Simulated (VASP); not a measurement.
# TiW (Cm) in VASP: notebook

TiW is run at these levels: LDA; tasks: electric field gradients.

All numbers are computed with VASP 6.6.1; they aren't measurements. Logs are shortened: lines on timing, memory, paths and dates and some standing lists are left out, and cuts for length are marked.

## (1) The cell of the first run

It takes space group Cm (No. 8, monoclinic). Conventional cell: a = 3.187 Å, b = 4.509 Å, c = 4.468 Å, α = 90.00°, β = 90.00°, γ = 90.00°. Within 3.4 Å of Ti (site symmetry m) lie 8 W at 2.58 to 3.27 Å and 6 Ti at 2.76 to 3.19 Å. W (site symmetry m) has 8 Ti at 2.58 to 3.27 Å and 6 W at 2.76 to 3.19 Å within 3.4 Å.

## (2) Electric field gradients, LDA (shortest bond scaled by 0.94)

File INCAR:

```
SYSTEM = TiW
ALGO = Normal ; EDIFF = 1E-8
ENCUT = 520 ; GGA = CA
ISIF = 2 ; ISMEAR = -1
LASPH = .TRUE. ; LCHARG = .FALSE.
LEFG = .TRUE. ; LREAL = .FALSE.
LWAVE = .FALSE. ; NBANDS = 20
NELM = 100 ; PREC = Accurate
SIGMA = 0.05
```

File KPOINTS:

```
k-points
0
G
  11 11 7
  0 0 0
```

File POSCAR:

```
TiW
1.0
    1.5937252200     -2.2546343387      0.0000000000
    1.5937252200      2.2546343387      0.0000000000
    0.0000000000      0.0000000000      4.4681168022
Ti W
1 1
Direct
   -0.0150000000     -0.0150000000     -0.0150000000
    0.5150000000      0.5150000000      0.5150000000
```

Potentials or basis: VASP PAW LDA potentials, release 64 (Ti_sv, W_sv).

The run is started by

```
> cat potpaw_LDA.64/Ti_sv/POTCAR potpaw_LDA.64/W_sv/POTCAR > POTCAR
> mpirun -np 1 vasp_std > vasp.out
```

OUTCAR:

```text
SYSTEM = TiW
   EDIFF = 1E-8
   ENCUT = 520
   GGA = CA
   ISIF = 2
   ISMEAR = -1
   LASPH = .TRUE.
   LREAL = .FALSE.
   NELM = 100
   PREC = Accurate

 ion  position               nearest neighbor table
   1  0.985  0.985  0.985-   2 2.58   2 2.70   2 2.80   2 2.91   2 3.08   2 3.08
   2  0.515  0.515  0.515-   1 2.58   1 2.70   1 2.80   1 2.91   1 3.08   1 3.08

  LATTYP: Found a base centered orthorhombic cell.
 ALAT       =     3.1874504400
 B/A-ratio  =     1.4146945222
 C/A-ratio  =     1.4017839293

  Lattice vectors:

 A1 = (   1.5937252200,  -2.2546343387,   0.0000000000)
 A2 = (   1.5937252200,   2.2546343387,   0.0000000000)
 A3 = (   0.0000000000,   0.0000000000,   4.4681168022)

Analysis of symmetry for initial positions (statically):
=====================================================================
 Subroutine PRICEL returns:
 Original cell was already a primitive cell.

 Routine SETGRP: Setting up the symmetry group for a
 base centered orthorhombic supercell.

 Subroutine GETGRP returns: Found  2 space group operations
 (whereof  2 operations were pure point group operations)
 out of a pool of  8 trial point group operations.

The static configuration has the point symmetry C_1h.

Analysis of symmetry for dynamics (positions and initial velocities):
=====================================================================
 Subroutine PRICEL returns:
 Original cell was already a primitive cell.

 Routine SETGRP: Setting up the symmetry group for a
 base centered orthorhombic supercell.

 Subroutine GETGRP returns: Found  2 space group operations
 (whereof  2 operations were pure point group operations)
 out of a pool of  8 trial point group operations.

The dynamic configuration has the point symmetry C_1h.

 Subroutine INISYM returns: Found  2 space group operations
 (whereof  2 operations are pure point group operations),
 and found     1 'primitive' translations

----------------------------------------------------------------------------------------

                                     Primitive cell

  volume of cell :      32.1103

  direct lattice vectors                    reciprocal lattice vectors
     1.593725220 -2.254634339  0.000000000     0.313730368 -0.221765451  0.000000000
     1.593725220  2.254634339  0.000000000     0.313730368  0.221765451  0.000000000
     0.000000000  0.000000000  4.468116802     0.000000000  0.000000000  0.223807936

  length of vectors
     2.761038949  2.761038949  4.468116802     0.384196120  0.384196120  0.223807936

  position of ions in fractional coordinates (direct lattice)
     0.985000000  0.985000000  0.985000000
     0.515000000  0.515000000  0.515000000

  ion indices of the primitive-cell ions
   primitive index   ion index
                 1           1
                 2           2

----------------------------------------------------------------------------------------

 KPOINTS: k-points

Automatic generation of k-mesh.
 Grid dimensions read from file:
 generate k-points for:   11   11    7

 Generating k-lattice:

  Cartesian coordinates                     Fractional coordinates (reciprocal lattice)
     0.028520943 -0.020160496  0.000000000     0.090909091  0.000000000  0.000000000
     0.028520943  0.020160496  0.000000000     0.000000000  0.090909091  0.000000000
     0.000000000  0.000000000  0.031972562     0.000000000  0.000000000  0.142857143

  Length of vectors
     0.034926920  0.034926920  0.031972562

  Shift w.r.t. Gamma in fractional coordinates (k-lattice)
     0.000000000  0.000000000  0.000000000

 Subroutine IBZKPT returns following result:
 ===========================================

 Found    234 irreducible k-points:

 Following reciprocal coordinates:
            Coordinates               Weight
  0.000000  0.000000  0.000000      1.000000
  0.090909  0.000000  0.000000      4.000000
  0.181818 -0.000000  0.000000      4.000000
  0.272727  0.000000  0.000000      4.000000
  0.363636 -0.000000  0.000000      4.000000
  0.454545 -0.000000  0.000000      4.000000
[... 16 lines left out ...]
 -0.272727  0.181818  0.000000      4.000000
 -0.181818  0.181818  0.000000      2.000000
 [... further k-points ...]
   k-points           NKPTS =    234   k-points in BZ     NKDIM =    234   number of bands    NBANDS=     20
   number of dos      NEDOS =    301   number of ions     NIONS =      2
   total plane-waves  NPLWV =  20736
   dimension x,y,z NGX =    24 NGY =   24 NGZ =   36
   dimension x,y,z NGXF=    48 NGYF=   48 NGZF=   72
   ions per type =               1   1
   NGX,Y,Z   is equivalent  to a cutoff of  14.45, 14.45, 13.39 a.u.
   NGXF,Y,Z  is equivalent  to a cutoff of  28.90, 28.90, 26.79 a.u.
 SYSTEM =  TiW
   PREC   = accura    normal or accurate (medium, high low for compatibility)
   ISTART =      0    job   : 0-new  1-cont  2-samecut
   ICHARG =      2    charge: 1-file 2-atom 10-const
   ISPIN  =      1    spin polarized calculation?
   LNONCOLLINEAR =      F non collinear calculations
   LSORBIT =      F    spin-orbit coupling
   LASPH  =      T    aspherical Exc in radial PAW
   ENCUT  =  520.0 eV  38.22 Ry    6.18 a.u.   5.13  5.13  8.31*2*pi/ulx,y,z
   NELM   =    100;   NELMIN=  2; NELMDL= -5     # of ELM steps
   EDIFF  = 0.1E-07   stopping-criterion for ELM
   LREAL  =      F    real-space projection
   EDIFFG = 0.1E-06   stopping-criterion for IOM
   NSW    =      0    number of steps for IOM
   IBRION =     -1    ionic relax: 0-MD 1-quasi-New 2-CG
   NFREE  =      0    steps in history (QN), initial steepest desc. (CG)
   ISIF   =      2    stress and relaxation
   ISYM   =      2    0-nonsym 1-usesym 2-fastsym
   POTIM  = 0.5000    time-step for ionic-motion
   TEBEG  =    0.0;   TEEND  =   0.0 temperature during run
   PSTRESS=    0.0 pullay stress
   NELECT =      26.0000    total number of electrons
   NUPDOWN=      -1.0000    fix difference up-down
   EMIN   =  10.00;   EMAX   =-10.00  energy-range for DOS
   EFERMI =   0.00;   METHOD = LEGACY
   ISMEAR =    -1;   SIGMA  =   0.05  broadening in eV -4-tet -1-fermi 0-gaus
   EFERMI_NEDOS =   21; number of points for ismear=-14 and -15
   IALGO  =     38    algorithm
   IMIX   =      4    mixing-type and parameters
     AMIX     =   0.40;   BMIX     =  1.00
     AMIX_MAG =   1.60;   BMIX_MAG =  1.00
  volume/ion in A,a.u.               =      16.06       108.35
  Fermi-wavevector in a.u.,A,eV,Ry     =   1.525871  2.883479 31.678219  2.328283
  Thomas-Fermi vector in A             =   2.633982
   LORBIT       =      0    0 simple, 1 ext, 2 COOP (PROOUT), +10 PAW based schemes
   GGA     = CA    functional components
   LHFCALC =     F    Hartree Fock is set to
   AEXX    =    0.0000 exact exchange contribution
   IVDW    =     0    specifies the selected vdW correction
   LEPSILON=     F    determine dielectric tensor
   LRPA    =     F    only Hartree local field effects (RPA)
 non-spin polarized calculation
  energy-cutoff  :      520.00
  volume of cell :       32.11
 maximum number of plane-waves:       879
 NGX is ok and might be reduce to    24
   NGX = 11   NGY = 11   NGZ = 17

 number of electron      25.9999999 magnetization

 Free energy of the ion-electron system (eV)
  ---------------------------------------------------
  ext. energy  EPLUGINS =         0.00000000
  ---------------------------------------------------
  free energy    TOTEN  =       -22.63544064 eV

  energy without entropy =      -22.61017959  energy(sigma->0) =      -22.62281011

 E-fermi :   9.5346     XC(G=0): -12.9637

 val. band max:        9.5319849464   @ k =  -0.4545   0.1818   0.1429
 cond. band min:       9.5352126315   @ k =   0.4545   0.3636   0.4286
 fundamental gap:      0.0032276850
 Fermi energy:         9.5346129010

 k-point     1 :       0.0000    0.0000    0.0000
  band No.  band energies     occupation
      1     -63.4115      2.00000
      2     -46.0998      2.00000
      3     -27.9719      2.00000
      4     -27.5327      2.00000
      5     -27.3394      2.00000
      6     -22.6391      2.00000
[... 12 lines left out ...]
     19      13.0017      0.00000
     20      15.0913      0.00000

 k-point     2 :       0.0909    0.0000    0.0000
  band No.  band energies     occupation
      1     -63.4065      2.00000
      2     -46.0925      2.00000
      3     -27.9601      2.00000
      4     -27.5744      2.00000
      5     -27.3748      2.00000
      6     -22.6382      2.00000
[... 498 lines left out ...]
 k-point    24 :      -0.1818    0.1818    0.0000
  band No.  band energies     occupation
      1     -63.3794      2.00000
      2     -46.0546      2.00000
      3     -27.9109      2.00000
      4     -27.6624      2.00000
      5     -27.6589      2.00000
      6     -22.6109      2.00000
[... 12 lines left out ...]
     19      14.8847      0.00000
     20      15.9914      0.00000

 [... further k-points ...]
[... 5 lines left out ...]
  --------------------------------------------------------------------------------------
  -------------------------------------------------------------------------------------
  Total       -1.7936104     -1.4971596     -1.6406502      0.0000000      0.0000000      0.1342317
  in kB      -89.4941467    -74.7024084    -81.8620273      0.0000000      0.0000000      6.6976385
  external PRESSURE =     -82.0195275 kB  Pullay stress =       0.0000000 kB

 VOLUME and BASIS-vectors are now :
 -----------------------------------------------------------------------------
  energy-cutoff  :      520.00
  volume of cell :       32.11
      direct lattice vectors                 reciprocal lattice vectors
     1.593725220 -2.254634339  0.000000000     0.313730368 -0.221765451  0.000000000
     1.593725220  2.254634339  0.000000000     0.313730368  0.221765451  0.000000000
     0.000000000  0.000000000  4.468116802     0.000000000  0.000000000  0.223807936

 POSITION                                       TOTAL-FORCE (eV/Angst)
 -----------------------------------------------------------------------------------
      3.13964      0.00000      4.40110         0.551757      0.000000      0.908613
      1.64154      0.00000      2.30108        -0.551757      0.000000     -0.908613
 -----------------------------------------------------------------------------------
    total drift:                               -0.000220     -0.000000     -0.000143

  FREE ENERGIE OF THE ION-ELECTRON SYSTEM (eV)
  ---------------------------------------------------
  free  energy   TOTEN  =       -22.6354406351 eV

  energy  without entropy=      -22.6101795867  energy(sigma->0) =      -22.62281011

 Electric field gradients (V/A^2)
---------------------------------------------------------------------
 ion       V_xx      V_yy      V_zz      V_xy      V_xz      V_yz
---------------------------------------------------------------------
   1       7.993    22.441   -30.434    -0.000     0.982    -0.000
   2     -37.351  -155.856   193.208    -0.000    10.782     0.000
---------------------------------------------------------------------

 Electric field gradients after diagonalization (V/A^2)
 (convention: |V_zz| > |V_xx| > |V_yy|)
----------------------------------------------------------------------
 ion       V_xx      V_yy      V_zz     asymmetry (V_yy - V_xx)/ V_zz
----------------------------------------------------------------------
   1      22.441     8.018   -30.459       0.474
   2    -155.856   -37.855   193.711       0.609
----------------------------------------------------------------------

           NMR quadrupolar parameters

 Cq : quadrupolar parameter    Cq=e*Q*V_zz/h
 eta: asymmetry parameters     (V_yy - V_xx)/ V_zz
 Q  : nuclear electric quadrupole moment in mb (millibarn)
----------------------------------------------------------------------
 ion       Cq(MHz)       eta       Q (mb)
----------------------------------------------------------------------
   1      -0.074       0.474       1.000
   2       0.468       0.609       1.000
----------------------------------------------------------------------
```

Run time: 96 s. Hardware: 1 thread of Intel Xeon Platinum 8488C (Sapphire Rapids), shared host; peak memory 0.26 GiB.

What came out:

| Property | Result |
| --- | --- |
| Free energy | -22.6354 eV |
| Pressure | -8.2 GPa |
| Largest force | 1.063 eV/Å |
| Band gap on the k mesh | zero (band 13 reaches 10.76 eV, above the bottom of band 14 at 8.92 eV) |

Forces on the atoms (eV/Å):
```
Ti   0.552  0.000  0.909
W   -0.552  0.000 -0.909
```

Stress tensor (GPa, compression positive):
```
-8.95  0.00  0.67
 0.00 -7.47  0.00
 0.67  0.00 -8.19
```

Electric field gradients, principal values (V/Å²):
```tsv
atom	least	middle	greatest (by size)
1 Ti	8.018	22.441	-30.459
2 W	-37.855	-155.856	193.711
```

Caveat: the cell differs from its parent crystal (shortest bond scaled by 0.94); without QUAD_EFG the Cq values of the log hold for a quadrupole moment of 1 mb, not for the nuclei; spin-orbit coupling is left out, which moves the levels of the heavy elements; forces of over 1 eV/Å act on the atoms, so gaps and moduli don't describe the material at rest.

## (3) Electric field gradients, LDA (shortest bond scaled by 0.94)

File INCAR:

```
  PREC = Accurate
  ENCUT = 520
  EDIFF = 1E-8
  ISMEAR = -1
  SIGMA = 0.05
  LREAL = False
  LASPH = True
  NELM = 80
  ALGO = Normal
  ISIF = 2
  LWAVE = False
  LCHARG = False
  GGA = CA
  LEFG = True
  NBANDS = 20
```

File KPOINTS:

```
Automatic mesh
0
Gamma
  11 11 7
```

POSCAR is that of step 2.

Potentials or basis: VASP PAW LDA potentials, release 64 (Ti_sv, W_sv).

The run is started by

```
> cat potpaw_LDA.64/Ti_sv/POTCAR potpaw_LDA.64/W_sv/POTCAR > POTCAR
> mpirun -np 1 vasp_std > vasp.out
```

OUTCAR:

```text
PREC = Accurate
   ENCUT = 520
   EDIFF = 1E-8
   ISMEAR = -1
   LREAL = False
   LASPH = True
   NELM = 80
   ISIF = 2
   GGA = CA

 ion  position               nearest neighbor table
   1  0.985  0.985  0.985-   2 2.58   2 2.70   2 2.80   2 2.91   2 3.08   2 3.08
   2  0.515  0.515  0.515-   1 2.58   1 2.70   1 2.80   1 2.91   1 3.08   1 3.08

  LATTYP: Found a base centered orthorhombic cell.
 ALAT       =     3.1874504400
 B/A-ratio  =     1.4146945222
 C/A-ratio  =     1.4017839293

  Lattice vectors:

 A1 = (   1.5937252200,  -2.2546343387,   0.0000000000)
 A2 = (   1.5937252200,   2.2546343387,   0.0000000000)
 A3 = (   0.0000000000,   0.0000000000,   4.4681168022)

Analysis of symmetry for initial positions (statically):
=====================================================================
 Subroutine PRICEL returns:
 Original cell was already a primitive cell.

 Routine SETGRP: Setting up the symmetry group for a
 base centered orthorhombic supercell.

 Subroutine GETGRP returns: Found  2 space group operations
 (whereof  2 operations were pure point group operations)
 out of a pool of  8 trial point group operations.

The static configuration has the point symmetry C_1h.

Analysis of symmetry for dynamics (positions and initial velocities):
=====================================================================
 Subroutine PRICEL returns:
 Original cell was already a primitive cell.

 Routine SETGRP: Setting up the symmetry group for a
 base centered orthorhombic supercell.

 Subroutine GETGRP returns: Found  2 space group operations
 (whereof  2 operations were pure point group operations)
 out of a pool of  8 trial point group operations.

The dynamic configuration has the point symmetry C_1h.
[... 150 lines left out ...]
 cond. band min:       9.5352126315   @ k =   0.4545   0.3636   0.4286
 fundamental gap:      0.0032276850
 Fermi energy:         9.5346129010

 k-point     1 :       0.0000    0.0000    0.0000
  band No.  band energies     occupation
      1     -63.4115      2.00000
      2     -46.0998      2.00000
      3     -27.9719      2.00000
      4     -27.5327      2.00000
      5     -27.3394      2.00000
      6     -22.6391      2.00000
[... 541 lines left out ...]
     19      14.8847      0.00000
     20      15.9914      0.00000

 [... further k-points ...]
[... 5 lines left out ...]
  --------------------------------------------------------------------------------------
  -------------------------------------------------------------------------------------
  Total       -1.7936104     -1.4971596     -1.6406502      0.0000000      0.0000000      0.1342317
  in kB      -89.4941467    -74.7024084    -81.8620273      0.0000000      0.0000000      6.6976385
  external PRESSURE =     -82.0195275 kB  Pullay stress =       0.0000000 kB

 VOLUME and BASIS-vectors are now :
 -----------------------------------------------------------------------------
  energy-cutoff  :      520.00
  volume of cell :       32.11
      direct lattice vectors                 reciprocal lattice vectors
     1.593725220 -2.254634339  0.000000000     0.313730368 -0.221765451  0.000000000
     1.593725220  2.254634339  0.000000000     0.313730368  0.221765451  0.000000000
     0.000000000  0.000000000  4.468116802     0.000000000  0.000000000  0.223807936

 POSITION                                       TOTAL-FORCE (eV/Angst)
 -----------------------------------------------------------------------------------
      3.13964      0.00000      4.40110         0.551757      0.000000      0.908613
      1.64154      0.00000      2.30108        -0.551757      0.000000     -0.908613
 -----------------------------------------------------------------------------------
    total drift:                               -0.000220     -0.000000     -0.000143

  FREE ENERGIE OF THE ION-ELECTRON SYSTEM (eV)
  ---------------------------------------------------
  free  energy   TOTEN  =       -22.6354406351 eV

  energy  without entropy=      -22.6101795867  energy(sigma->0) =      -22.62281011

 Electric field gradients (V/A^2)
---------------------------------------------------------------------
 ion       V_xx      V_yy      V_zz      V_xy      V_xz      V_yz
---------------------------------------------------------------------
   1       7.993    22.441   -30.434    -0.000     0.982    -0.000
   2     -37.351  -155.856   193.208    -0.000    10.782     0.000
---------------------------------------------------------------------

 Electric field gradients after diagonalization (V/A^2)
 (convention: |V_zz| > |V_xx| > |V_yy|)
----------------------------------------------------------------------
 ion       V_xx      V_yy      V_zz     asymmetry (V_yy - V_xx)/ V_zz
----------------------------------------------------------------------
   1      22.441     8.018   -30.459       0.474
   2    -155.856   -37.855   193.711       0.609
----------------------------------------------------------------------

           NMR quadrupolar parameters

 Cq : quadrupolar parameter    Cq=e*Q*V_zz/h
 eta: asymmetry parameters     (V_yy - V_xx)/ V_zz
 Q  : nuclear electric quadrupole moment in mb (millibarn)
----------------------------------------------------------------------
 ion       Cq(MHz)       eta       Q (mb)
----------------------------------------------------------------------
   1      -0.074       0.474       1.000
   2       0.468       0.609       1.000
----------------------------------------------------------------------
```

stdout:

```text
POSCAR found type information on POSCAR TiW
 POSCAR found :  2 types and       2 ions
 scaLAPACK will be used
 LDA part: xc-table for (Slater(with rela. corr.)+CA(PZ))
 , standard interpolation
 POSCAR, INCAR and KPOINTS ok, starting setup
 FFT: planning ... GRIDC
 FFT: planning ... GRID_SOFT
 FFT: planning ... GRID
 WAVECAR not read
 entering main loop
ion   1

ion   2
```

It took 98 s on 1 thread of Intel Xeon Platinum 8488C (Sapphire Rapids), shared host; peak memory 0.26 GiB.

What came out:

| Quantity | Value |
| --- | --- |
| Free energy | -22.6354 eV |
| Pressure | -8.2 GPa |
| Largest force | 1.063 eV/Å |
| Band gap on the k mesh | zero (band 13 reaches 10.76 eV, above the bottom of band 14 at 8.92 eV) |

Forces on the atoms (eV/Å):
```
Ti   0.552  0.000  0.909
W   -0.552  0.000 -0.909
```

Stress tensor (GPa, compression positive):
```
-8.95  0.00  0.67
 0.00 -7.47  0.00
 0.67  0.00 -8.19
```

Levels at points of the mesh, in eV from the Fermi level:
```
           k point  band 11  band 12  band 13  band 14  band 15  band 16
(0.00, 0.00, 0.00)    -2.09     0.21     0.34     0.62     1.75     2.87
```

Electric field gradients, principal values (V/Å²):
```
atom    least    middle  greatest (by size)
1 Ti    8.018    22.441             -30.459
 2 W  -37.855  -155.856             193.711
```

Caveat: the cell differs from its parent crystal (shortest bond scaled by 0.94); without QUAD_EFG the Cq values of the log hold for a quadrupole moment of 1 mb, not for the nuclei; spin-orbit coupling is left out, which moves the levels of the heavy elements; forces of over 1 eV/Å act on the atoms, so gaps and moduli don't describe the material at rest.
